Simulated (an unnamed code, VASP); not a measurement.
**NiH in two plane-wave programs**

One calculation is typed for both programs; each brings its own data sets. How far apart do they land? The cell is taken from a series of runs on this material, whose earlier steps may have relaxed, scaled, displaced or heated it; both programs get it as it stands.

Program: the unnamed code. Level of theory: plane waves, with VASP 6.6.1 beside it; PBEsol. Results are calculated unless marked as measured.

## 1. The structure

Symmetry: Fm-3m, No. 225, cubic system. Conventional cell: a = 3.670 Å, b = 3.670 Å, c = 3.670 Å, α = 90.00°, β = 90.00°, γ = 90.00°. Ni has 6 H at 1.83 Å nearest. Nearest to H lie 6 Ni at 1.83 Å. Farther neighbours are not listed.

Coordinates:

```cif
data_structure
_symmetry_space_group_name_H-M 'Fm-3m'
_symmetry_Int_Tables_number 225
_cell_length_a 3.6699
_cell_length_b 3.6699
_cell_length_c 3.6699
_cell_angle_alpha 90.000
_cell_angle_beta 90.000
_cell_angle_gamma 90.000
_cell_volume 49.43
loop_
_atom_site_label
_atom_site_type_symbol
_atom_site_symmetry_multiplicity
_atom_site_Wyckoff_symbol
_atom_site_fract_x
_atom_site_fract_y
_atom_site_fract_z
_atom_site_occupancy
Ni1 Ni 4 a 0.00000 0.00000 0.00000 1
H1 H 4 b 0.50000 0.00000 0.00000 1
```

## 2. VASP: zone-centre phonons, PBEsol

Second derivatives magnify differences that forces hide, and they need a tight electronic threshold.

Lines of VASP's logs that name or quote its potential files are left out.

Contents of INCAR:

```
SYSTEM = NiH
PREC = Accurate
ENCUT = 600
EDIFF = 1E-08
NELM = 120
ISMEAR = 1
SIGMA = 0.2
LREAL = .FALSE.
ALGO = Normal
GGA = PS
NBANDS = 11
LASPH = .TRUE.
LORBIT = 11
LWAVE = .FALSE.
LCHARG = .FALSE.
ISIF = 2
IBRION = 8
GGA_COMPAT = .FALSE.
KPAR = 2
```

Contents of POSCAR:

```
NiH
1.0
    0.0000000000      1.8349658970      1.8349658970
    1.8349658970      0.0000000000      1.8349658970
    1.8349658970      1.8349658970      0.0000000000
Ni H
1 1
Direct
    0.0000000000      0.0000000000      0.0000000000
    0.5000000000      0.5000000000      0.5000000000
```

Contents of KPOINTS:

```
Automatic mesh
0
Gamma
20 20 20
0 0 0
```

The projector-augmented-wave data sets are Ni and H (PBE family, release 64).

The run is started by

```sh
> mpirun -np 2 vasp_std
```

Numbers of over 12 decimals in the logs are rounded to 6 here.

The program printed:

```text
[banner, memory and clock lines left out]
running    2 mpi-ranks, on    1 nodes
 distrk:  each k-point on    1 cores,    2 groups
 distr:  one band on    1 cores,    1 groups

 POSCAR found type information on POSCAR NiH
 POSCAR found :  2 types and       2 ions
|                                                                             |
|               ----> ADVICE to this user running VASP <----                  |
|                                                                             |
|     You enforced a specific xc type in the INCAR file but a different       |
|     [... a line on the potential file left out ...]
|     I HOPE YOU KNOW WHAT YOU ARE DOING!                                     |
|                                                                             |

 LDA part: xc-table for (Slater+PW92), standard interpolation
 POSCAR, INCAR and KPOINTS ok, starting setup
 FFT: planning ... GRIDC
 FFT: planning ... GRID_SOFT
 FFT: planning ... GRID
 WAVECAR not read
 entering main loop
       N       E                     dE             d eps       ncg     rms          rms(c)
DAV:   1     0.345939355758E+02    0.34594E+02   -0.57007E+03  5768   0.141E+03
DAV:   2    -0.956223987954E+01   -0.44156E+02   -0.41456E+02  5805   0.202E+02
DAV:   3    -0.108230951179E+02   -0.12609E+01   -0.12494E+01  6263   0.401E+01
DAV:   4    -0.108339248940E+02   -0.10830E-01   -0.10827E-01  6165   0.336E+00
DAV:   5    -0.108341818272E+02   -0.25693E-03   -0.25693E-03  6423   0.504E-01    0.115E+01
DAV:   6    -0.101386323110E+02    0.69555E+00   -0.17617E+01  6460   0.614E+01    0.639E+00
DAV:   7    -0.970737662307E+01    0.43126E+00   -0.32587E+00  6460   0.262E+01    0.244E+00
DAV:   8    -0.968816568391E+01    0.19211E-01   -0.30087E-02  7810   0.142E+00    0.605E-01
DAV:   9    -0.968687369045E+01    0.12920E-02   -0.25331E-03  7371   0.400E-01    0.138E-01
DAV:  10    -0.968681031276E+01    0.63378E-04   -0.20477E-04  7956   0.105E-01    0.118E-02
DAV:  11    -0.968680830001E+01    0.20127E-05   -0.60420E-06  6383   0.208E-02    0.138E-02
DAV:  12    -0.968680720743E+01    0.10926E-05   -0.91218E-07  6761   0.118E-02    0.399E-04
DAV:  13    -0.968680716781E+01    0.39616E-07   -0.50741E-09  3844   0.774E-04    0.463E-04
DAV:  14    -0.968680718141E+01   -0.13599E-07   -0.84529E-10  3017   0.457E-04    0.573E-05
DAV:  15    -0.968680718336E+01   -0.19434E-08   -0.12830E-10  2939   0.130E-04
   1 F= -.96868072E+01 E0= -.96878365E+01  d E =0.308788E-02
 Linear response reoptimize wavefunctions to high precision
DAV:   1    -0.968680718316E+01    0.19622E-09   -0.26550E-11  3074   0.767E-05
DAV:   2    -0.968680718314E+01    0.20464E-10   -0.53212E-12  2888   0.247E-05
 Linear response DOF=           2
 Linear response progress:
  Degree of freedom:   1/  2
       N       E                     dE             d eps       ncg     rms          rms(c)
RMM:   1    -0.180176115958E+00   -0.18018E+00   -0.97061E-02 19156   0.302E+00
RMM:   2    -0.179166895188E+00    0.10092E-02   -0.24303E-03 22512   0.577E-01    0.102E-01
RMM:   3    -0.178926974399E+00    0.23992E-03   -0.10361E-04 24058   0.104E-01    0.609E-02
RMM:   4    -0.178890910890E+00    0.36064E-04   -0.17632E-04 24351   0.117E-01    0.718E-03
RMM:   5    -0.178897588830E+00   -0.66779E-05   -0.69698E-06 26076   0.258E-02    0.309E-03
RMM:   6    -0.178900325478E+00   -0.27366E-05   -0.65548E-07 26387   0.645E-03    0.733E-04
RMM:   7    -0.178898220834E+00    0.21046E-05   -0.23071E-08 26700   0.155E-03    0.458E-04
RMM:   8    -0.178894125091E+00    0.40957E-05   -0.35284E-09 26473   0.476E-04    0.666E-05
RMM:   9    -0.178893264350E+00    0.86074E-06   -0.82317E-10 27938   0.136E-04    0.146E-05
RMM:  10    -0.178893241433E+00    0.22917E-07   -0.91088E-10 27773   0.504E-05    0.443E-06
RMM:  11    -0.178893248531E+00   -0.70978E-08   -0.75155E-10 27598   0.273E-05    0.623E-07
 first order change of Fermi-energy   0.10051E-02
 force on displaced ion       1 direction 1 :  -1.372   0.000   0.000
 Linear response progress:
  Degree of freedom:   2/  2
       N       E                     dE             d eps       ncg     rms          rms(c)
RMM:   1    -0.132651398815E-01   -0.13265E-01    0.30715E-02 28718   0.940E-01
RMM:   2    -0.137755531865E-01   -0.51041E-03   -0.79871E-04 20503   0.364E-01    0.642E-02
RMM:   3    -0.140315371156E-01   -0.25598E-03   -0.22660E-04 23799   0.108E-01    0.339E-02
RMM:   4    -0.143715667740E-01   -0.34003E-03   -0.22558E-05 23696   0.382E-02    0.403E-03
RMM:   5    -0.144106837380E-01   -0.39117E-04   -0.17674E-06 24873   0.961E-03    0.143E-03
RMM:   6    -0.144229088551E-01   -0.12225E-04   -0.12804E-07 25000   0.274E-03    0.256E-04
RMM:   7    -0.144234158542E-01   -0.50700E-06   -0.12093E-08 25253   0.759E-04    0.667E-05
RMM:   8    -0.144233226423E-01    0.93212E-07   -0.15223E-09 25862   0.210E-04    0.475E-05
RMM:   9    -0.144233069698E-01    0.15672E-07   -0.12222E-10 25998   0.653E-05    0.375E-06
RMM:  10    -0.144233224486E-01   -0.15479E-07   -0.26537E-11 26577   0.200E-05    0.170E-06
RMM:  11    -0.144233229300E-01   -0.48143E-09    0.95272E-13 23665   0.693E-06    0.578E-07
 first order change of Fermi-energy  -0.24188E-03
 force on displaced ion       2 direction 1 :  -1.359   0.000   0.000
 Linear response finished
```

OUTCAR, selected parts (step 2):

```text
ion  position               nearest neighbor table
   1  0.000  0.000  0.000-   2 1.83   2 1.83   2 1.83   2 1.83   2 1.83   2 1.83
   2  0.500  0.500  0.500-   1 1.83   1 1.83   1 1.83   1 1.83   1 1.83   1 1.83

  LATTYP: Found a face centered cubic cell.
 ALAT       =     3.6699317940

 Subroutine GETGRP returns: Found 48 space group operations
 (whereof 48 operations were pure point group operations)

The static configuration has the point symmetry O_h .

 Found    256 irreducible k-points:

   k-points           NKPTS =    256   k-points in BZ     NKDIM =    256   number of bands    NBANDS=     11

   dimension x,y,z NGX =    24 NGY =   24 NGZ =   24
   dimension x,y,z NGXF=    48 NGYF=   48 NGZF=   48

   ENCUT  =  600.0 eV  44.10 Ry    6.64 a.u.   5.18  5.18  5.18*2*pi/ulx,y,z

   NELECT =      11.0000    total number of electrons

 k-points in reciprocal lattice and weights: Automatic mesh
   0.00000000  0.00000000  0.00000000       0.000
   0.05000000  0.00000000  0.00000000       0.001
   0.10000000  0.00000000  0.00000000       0.001
   0.15000000  0.00000000  0.00000000       0.001
   0.20000000  0.00000000  0.00000000       0.001
   0.25000000  0.00000000  0.00000000       0.001
   0.30000000  0.00000000  0.00000000       0.001
   0.35000000  0.00000000  0.00000000       0.001
   0.40000000  0.00000000  0.00000000       0.001
[...]
-0.30000000  0.50000000  0.20000000       0.002
  -0.25000000  0.50000000  0.25000000       0.001

 average (electrostatic) potential at core
       1 -81.5508       2 -27.9252

  Total        0.0001027      0.0001027      0.0001027      0.0000000      0.0000000     -0.0000000
  in kB        0.0133207      0.0133207      0.0133207      0.0000000      0.0000000     -0.0000000
  external PRESSURE =       0.0133207 kB  Pullay stress =       0.0000000 kB

  energy-cutoff  :      600.00
  volume of cell :       12.36
      direct lattice vectors                 reciprocal lattice vectors
     0.000000000  1.834965897  1.834965897    -0.272484628  0.272484628  0.272484628
     1.834965897  0.000000000  1.834965897     0.272484628 -0.272484628  0.272484628
     1.834965897  1.834965897  0.000000000     0.272484628  0.272484628 -0.272484628

 POSITION                                       TOTAL-FORCE (eV/Angst)
 -----------------------------------------------------------------------------------
      0.00000      0.00000      0.00000        -0.000000     -0.000000     -0.000000
      1.83497      1.83497      1.83497         0.000000      0.000000      0.000000
 -----------------------------------------------------------------------------------
    total drift:                                0.000000     -0.000000     -0.000000

 Eigenvectors and eigenvalues of the dynamical matrix
 ----------------------------------------------------

   1 f  =   18.380055 THz   115.485290 2PiTHz  613.092631 cm-1    76.013764 meV
             X         Y         Z           dx          dy          dz
      0.000000  0.000000  0.000000     0.000000   -0.130035    0.000000
      1.834966  1.834966  1.834966     0.000000    0.991509    0.000000

   2 f  =   18.380055 THz   115.485290 2PiTHz  613.092631 cm-1    76.013764 meV
             X         Y         Z           dx          dy          dz
      0.000000  0.000000  0.000000     0.000000    0.000000   -0.130035
      1.834966  1.834966  1.834966     0.000000    0.000000    0.991509

   3 f  =   18.380055 THz   115.485290 2PiTHz  613.092631 cm-1    76.013764 meV
             X         Y         Z           dx          dy          dz
      0.000000  0.000000  0.000000     0.130035    0.000000    0.000000
      1.834966  1.834966  1.834966    -0.991509    0.000000    0.000000

   4 f/i=    0.011141 THz     0.070001 2PiTHz    0.371625 cm-1     0.046076 meV
             X         Y         Z           dx          dy          dz
      0.000000  0.000000  0.000000     0.064110   -0.945536   -0.291448
      1.834966  1.834966  1.834966     0.008408   -0.124006   -0.038223

   5 f/i=    0.011141 THz     0.070001 2PiTHz    0.371625 cm-1     0.046076 meV
             X         Y         Z           dx          dy          dz
      0.000000  0.000000  0.000000     0.031010   -0.289995    0.947645
      1.834966  1.834966  1.834966     0.004067   -0.038033    0.124283

   6 f/i=    0.011141 THz     0.070001 2PiTHz    0.371625 cm-1     0.046076 meV
             X         Y         Z           dx          dy          dz
      0.000000  0.000000  0.000000     0.988948    0.070389   -0.010822
      1.834966  1.834966  1.834966     0.129699    0.009231   -0.001419

 ELASTIC MODULI CONTR FROM IONIC RELAXATION (kBar)
 Direction    XX          YY          ZZ          XY          YZ          ZX
 --------------------------------------------------------------------------------
 XX           0.0000      0.0000      0.0000      0.0000      0.0000      0.0000
 YY           0.0000      0.0000      0.0000      0.0000      0.0000      0.0000
 ZZ           0.0000      0.0000      0.0000      0.0000      0.0000      0.0000
 XY           0.0000      0.0000      0.0000      0.0000      0.0000      0.0000
 YZ           0.0000      0.0000      0.0000      0.0000      0.0000      0.0000
 ZX           0.0000      0.0000      0.0000      0.0000      0.0000      0.0000
 --------------------------------------------------------------------------------
```

This run has no spin polarisation, so a moment on Ni, if there is one, isn't seen. Its electron count is odd, so without a moment it is a metal by construction.

## 3. The unnamed code: zone-centre phonons, PBEsol

The unnamed code runs on its PAW soft_1 files.

The same cell, functional, mesh and smearing now go to the unnamed code, which takes its cutoff from its data sets.

Contents of input.yaml:

```yaml
crystal:
  lattice:
    - [0.0, 1.834965897, 1.834965897]
    - [1.834965897, 0.0, 1.834965897]
    - [1.834965897, 1.834965897, 0.0]
  atoms:
    - { symbol: Ni, position: [0.0, 0.0, 0.0] }
    - { symbol: H, position: [0.5, 0.5, 0.5] }
kpoints:
  mp_grid: { grid: [20, 20, 20] }
hamiltonian:
  xc: pbesol
  pseudopotentials: { kind: paw, paw: { folder: soft_1 }, xc_functional: pbe }
scf:
  occupations: { method: methfessel_paxton, width: 0.2 }
output:
  eigenvalues: true
phonons:
  method: dfpt
```

The run is started by

```sh
> dft run input.yaml --threads 4 --pin off --max-ram 10240MiB --backend cpu --events-out ev --progress --plain --runs-dir out
```

The program printed:

```text
Engine: dft, aarch64-unknown-linux-gnu
Pseudopotentials: kind: paw
Pseudopotential: Ni, paw, valence charge 18, recommended cutoff 420 eV (normal), soft_1/Ni.paw
Pseudopotential: H, paw, valence charge 1, recommended cutoff 420 eV (normal), soft_1/H.paw
Functional definition: PBEsol
  exchange = pbesol_x
  correlation = pbesol_c
Crystal: 2 atoms, lattice volume = 12.357 Å³
Basis set: ecut = 420 eV, 259 PW (Γ), exchange–correlation on 36×36×36 points (8 copies of the dense FFT grid, shifted against one another)
Bands: 14, of which v1, the nominal top of the filled ones, is band 10 counted from 1 (9 counted from 0)
Symmetry: 48 space group operations
k-points: 641 of 8000 (irreducible under 8 space group operations, time reversal used)
Non-local potential: Ni, projectors of the file, l = 0: 3, l = 1: 2, l = 2: 3, l = 3: 1
Non-local potential: H, projectors of the file, l = 0: 2, l = 1: 1
PAW form: soft (Blöchl's): semilocal exchange-correlation on the pseudo side does not see the compensation charge
PAW frozen core: Ni, regenerated for the run's functional, and the local potential with it (the file was generated under x = pbe(κ = 0.804, μ = 0.219515), c = pbe(β = 0.066725))
PAW one-centre angular grid: Ni, 590 points (default); XC on 64 Gauss nodes
PAW one-centre angular grid: H, 110 points (default); XC on 64 Gauss nodes
Initial density: superposition of atomic densities (chi_scale 0.1, normalization cell, long waves kept (reshape's long-wave potential 0.00 eV rms))
Initial wavefunctions: pseudopotential atomic-orbital guess
Functional: x = pbesol(κ = 0.804, μ = 0.123457), c = pbesol(β = 0.046)
SCF iter   1: F=—  HF=-5820.895680 eV  |F-HF|=—  |Δ(HF+E_count)|=         —  Δρ=2.40e-2  dr2=4.26e-2  ethr=3.10e-3  ⟨swp⟩=3.3  Hψ=39157  notcnv=0
preconditioner: auto → none  [metal: Δε(μ)=0.039 eV  Ē_g=14.479 eV  σ=0.200 eV  W_gap=0.16  n_scr=0 (ndim 8)  ℏωp=35.0 eV  f_vac=0.000  D(μ)=0.66/eV (n_scr^D=8)]
SCF iter   2: F=—  HF=-5820.865620 eV  |F-HF|=—  |Δ(HF+E_count)|=   3.01e-2  S|Δr|=    0.00e0  Δρ=1.05e-2  dr2=5.95e-3  ethr=2.24e-4  ⟨swp⟩=2.4  Hψ=18874  notcnv=0  defer=41
SCF iter   3: F=—  HF=-5820.861622 eV  |F-HF|=—  |Δ(HF+E_count)|=   4.00e-3  S|Δr|=    0.00e0  Δρ=4.27e-3  dr2=1.37e-3  ethr=3.13e-5  ⟨swp⟩=2.0  Hψ=15035  notcnv=0  defer=41
SCF iter   4: F=—  HF=-5820.861650 eV  |F-HF|=—  |Δ(HF+E_count)|=   2.80e-5  S|Δr|=    0.00e0  Δρ=3.39e-4  dr2=9.99e-6  ethr=7.24e-6  ⟨swp⟩=2.7  Hψ=14150  notcnv=0  defer=41
SCF iter   5: F=—  HF=-5820.861650 eV  |F-HF|=—  |Δ(HF+E_count)|=   3.52e-7  S|Δr|=    0.00e0  Δρ=2.64e-5  dr2=5.93e-8  ethr=5.26e-8  ⟨swp⟩=2.1  Hψ=12092  notcnv=0  defer=41
SCF iter   6: F=—  HF=-5820.861642 eV  |F-HF|=—  |Δ(HF+E_count)|=   7.79e-6  S|Δr|=    0.00e0  Δρ=2.48e-6  dr2=5.17e-10  ethr=3.12e-10  ⟨swp⟩=2.3  Hψ=15064  notcnv=0  defer=41
SCF iter   7: F=-5820.861642 eV  HF=-5820.861642 eV  |F-HF|=0.00e0  |Δ(HF+E_count)|=  4.18e-11  S|Δr|=    0.00e0  Δρ=1.55e-7  dr2=1.07e-12  ethr=1.00e-12  ⟨swp⟩=5.8  Hψ=44606  notcnv=0
SCF 1 converged in 7 iterations: F = -5820.861642 eV  dr2 = 1.07e-12
  greatest PAW one-centre occupation: 1.001 electrons in one spin orbital (limit 2), on the Ni atom at site 0 (counted from 0), in its partial waves of l = 1
DFPT response loops at Γ: preconditioner auto → Kerker (q_TF=auto, 2.931 Å⁻¹) (partly filled bands, converged f_vac=0.000); β = 1.00, the filter's whole step (`scf.mixing.beta` (0.50) is not read by the response loops under this deck's `scf.mixing.preconditioner`; to damp them name `kerker` or `kerker_dos`, under which they read `scf.mixing.beta`, and type it under 1.00, their step now; both keys bind the ground state too); Broyden in place of MSR1
SCF converged after 7 iterations
Stability not checked: this state was not tested for a lower state beside it, because cold or Methfessel-Paxton smearing, or corrected tetrahedra, fill the levels in a way that the test cannot read (fill_not_monotonic; see scf.lower_state_search)
Free energy (F): -5820.861642 eV
Harris-Foulkes:  -5820.861642 eV  (|F-HF|=0.00e0)
Internal energy: -5820.864864 eV  (E = F + TS)
E sigma→0 (E₀):  -5820.862448 eV
Entropy (-TS):   0.003222 eV (1.611 meV/atom)
Fermi energy:    17.208886 eV
--- Per-component energies (eV) ---
  E_band       = -292.112366
  E_kinetic    = 356.275380
  E_local      = -2858.365317  (includes V_loc(G=0)·N_el)
  E_nonlocal   = -113.584539
  E_hartree    = 1541.631860
  E_xc         = -121.863880
  E_vxc        = -158.054000  (∫ρ·V_xc dr)
  E_paw        = -1624.891360  (= ΣΔE_a)
  E_vpaw       = -601.647576  (= ΣTr[D̂ρ^β])
  E_aug_tail   = -0.000110  (compensation charges beyond the density's cutoff)
  E_ewald      = -3000.264187
  E_core_change = 0.197289  (= ΣΔE_core)
  E_smearing   = 0.003222  (= −TS)
  E_closure    = -0.000000  (closes the sum)
  Σ components = -5820.861642   (vs F -5820.861642, Δ=0.00e0)
--- Band table (eV; the first three rows and the last of 641) ---
  k-point 0: bands = [... 6 lower, 15.1016, 15.1016, 15.9746, 15.9746, 32.2990, 38.3470, 38.5015, 38.5015]
  k-point 1: bands = [... 6 lower, 15.1217, 15.1217, 15.9621, 15.9621, 31.8295, 37.7665, 38.4283, 38.4283]
  k-point 2: bands = [... 6 lower, 15.1737, 15.1737, 15.9337, 15.9337, 30.6435, 36.5287, 38.2462, 38.2462]
  k-point 640: bands = [... 6 lower, 14.2270, 15.7351, 16.9565, 20.5062, 22.6027, 22.6027, 25.1129, 40.1064]
--- Phonons (Γ-DFPT): 2 representative perturbations + reference, on 641 of 8000 k-points (Σ response iterations 7) ---
  k mesh reduced under 8 symmetry operations, with k and −k counted as one. Each operation leaves every solved perturbation unchanged. A smaller set is not used because it would not reduce the number of displacements times k-points to solve
  ASR residual: 1.066e-4 → 0.000e0 eV/Å²; symmetrization residual: 1.425e-8 eV/Å²
  ASR residual per site (eV/Å²): 1.07e-4 4.63e-6
  Γ frequencies (cm⁻¹): 0.00 0.00 0.00 593.74 593.74 593.74
  non-analytic LO–TO correction: not included (Born effective charges unavailable; polar crystals: no LO–TO splitting at Γ)
```

Wall time 9.8 s (4 threads of Arm Neoverse V1, shared host); peak memory 0.6 GiB.

## 4. Side by side

Known differences besides the potentials themselves: the data sets hold 19 valence electrons in the unnamed code (on its PAW soft_1 files) and 11 in VASP; the cutoff is 420 eV in the unnamed code and 600 eV in VASP; the unnamed code makes its cores anew for this functional, VASP keeps those of its PBE data sets. Total energies have different zeros and are not compared.

Both answers:

```
                  quantity  unnamed  VASP  difference
optical mode 1 to 3 (cm⁻¹)   593.7  613.1     -3.16 %
```

Modes are paired by rising frequency, not by their patterns, so a pair may set unlike modes beside each other; they are those without the splitting of longitudinal modes.

## 5. Summary of results

```
r.m.s. difference of the optical zone-centre modes, each program's sorted by frequency (zone-centre phonons, PBEsol) : 19 cm⁻¹
difference in optical mode 1 to 3 (zone-centre phonons, PBEsol)                                                      : -3.2 %
```

In words: The r.m.s. difference of the optical zone-centre modes, each program's sorted by frequency is 19 cm⁻¹ (zone-centre phonons, PBEsol). The data sets hold unlike numbers of valence electrons (19 in the unnamed code and 11 in VASP), so part of the differences may come from the potentials. Among the rows given in per cent, the largest difference of the zone-centre phonons, PBEsol pair is in optical mode 1 to 3, -3.2 %. 1 further pair of this series is not shown here. Such differences can come from data sets, numerical settings and the points named under the comparisons, not from the functional's error against experiment.

[Lines on the potential files, build, host, timing and source positions are cut from VASP's logs without a mark.]

[Logs are printed without paths, hosts, clocks, repeated set-up lines and the standing remarks that a program may print on its own settings, such as how far it seeks lower states.]

[Hosts, paths, dates, database ids (printed as entryN), source tags and the programs' standing remarks are cut or masked in the printed files.]

[VASP runs that did not converge can be left out without a line of their own.]
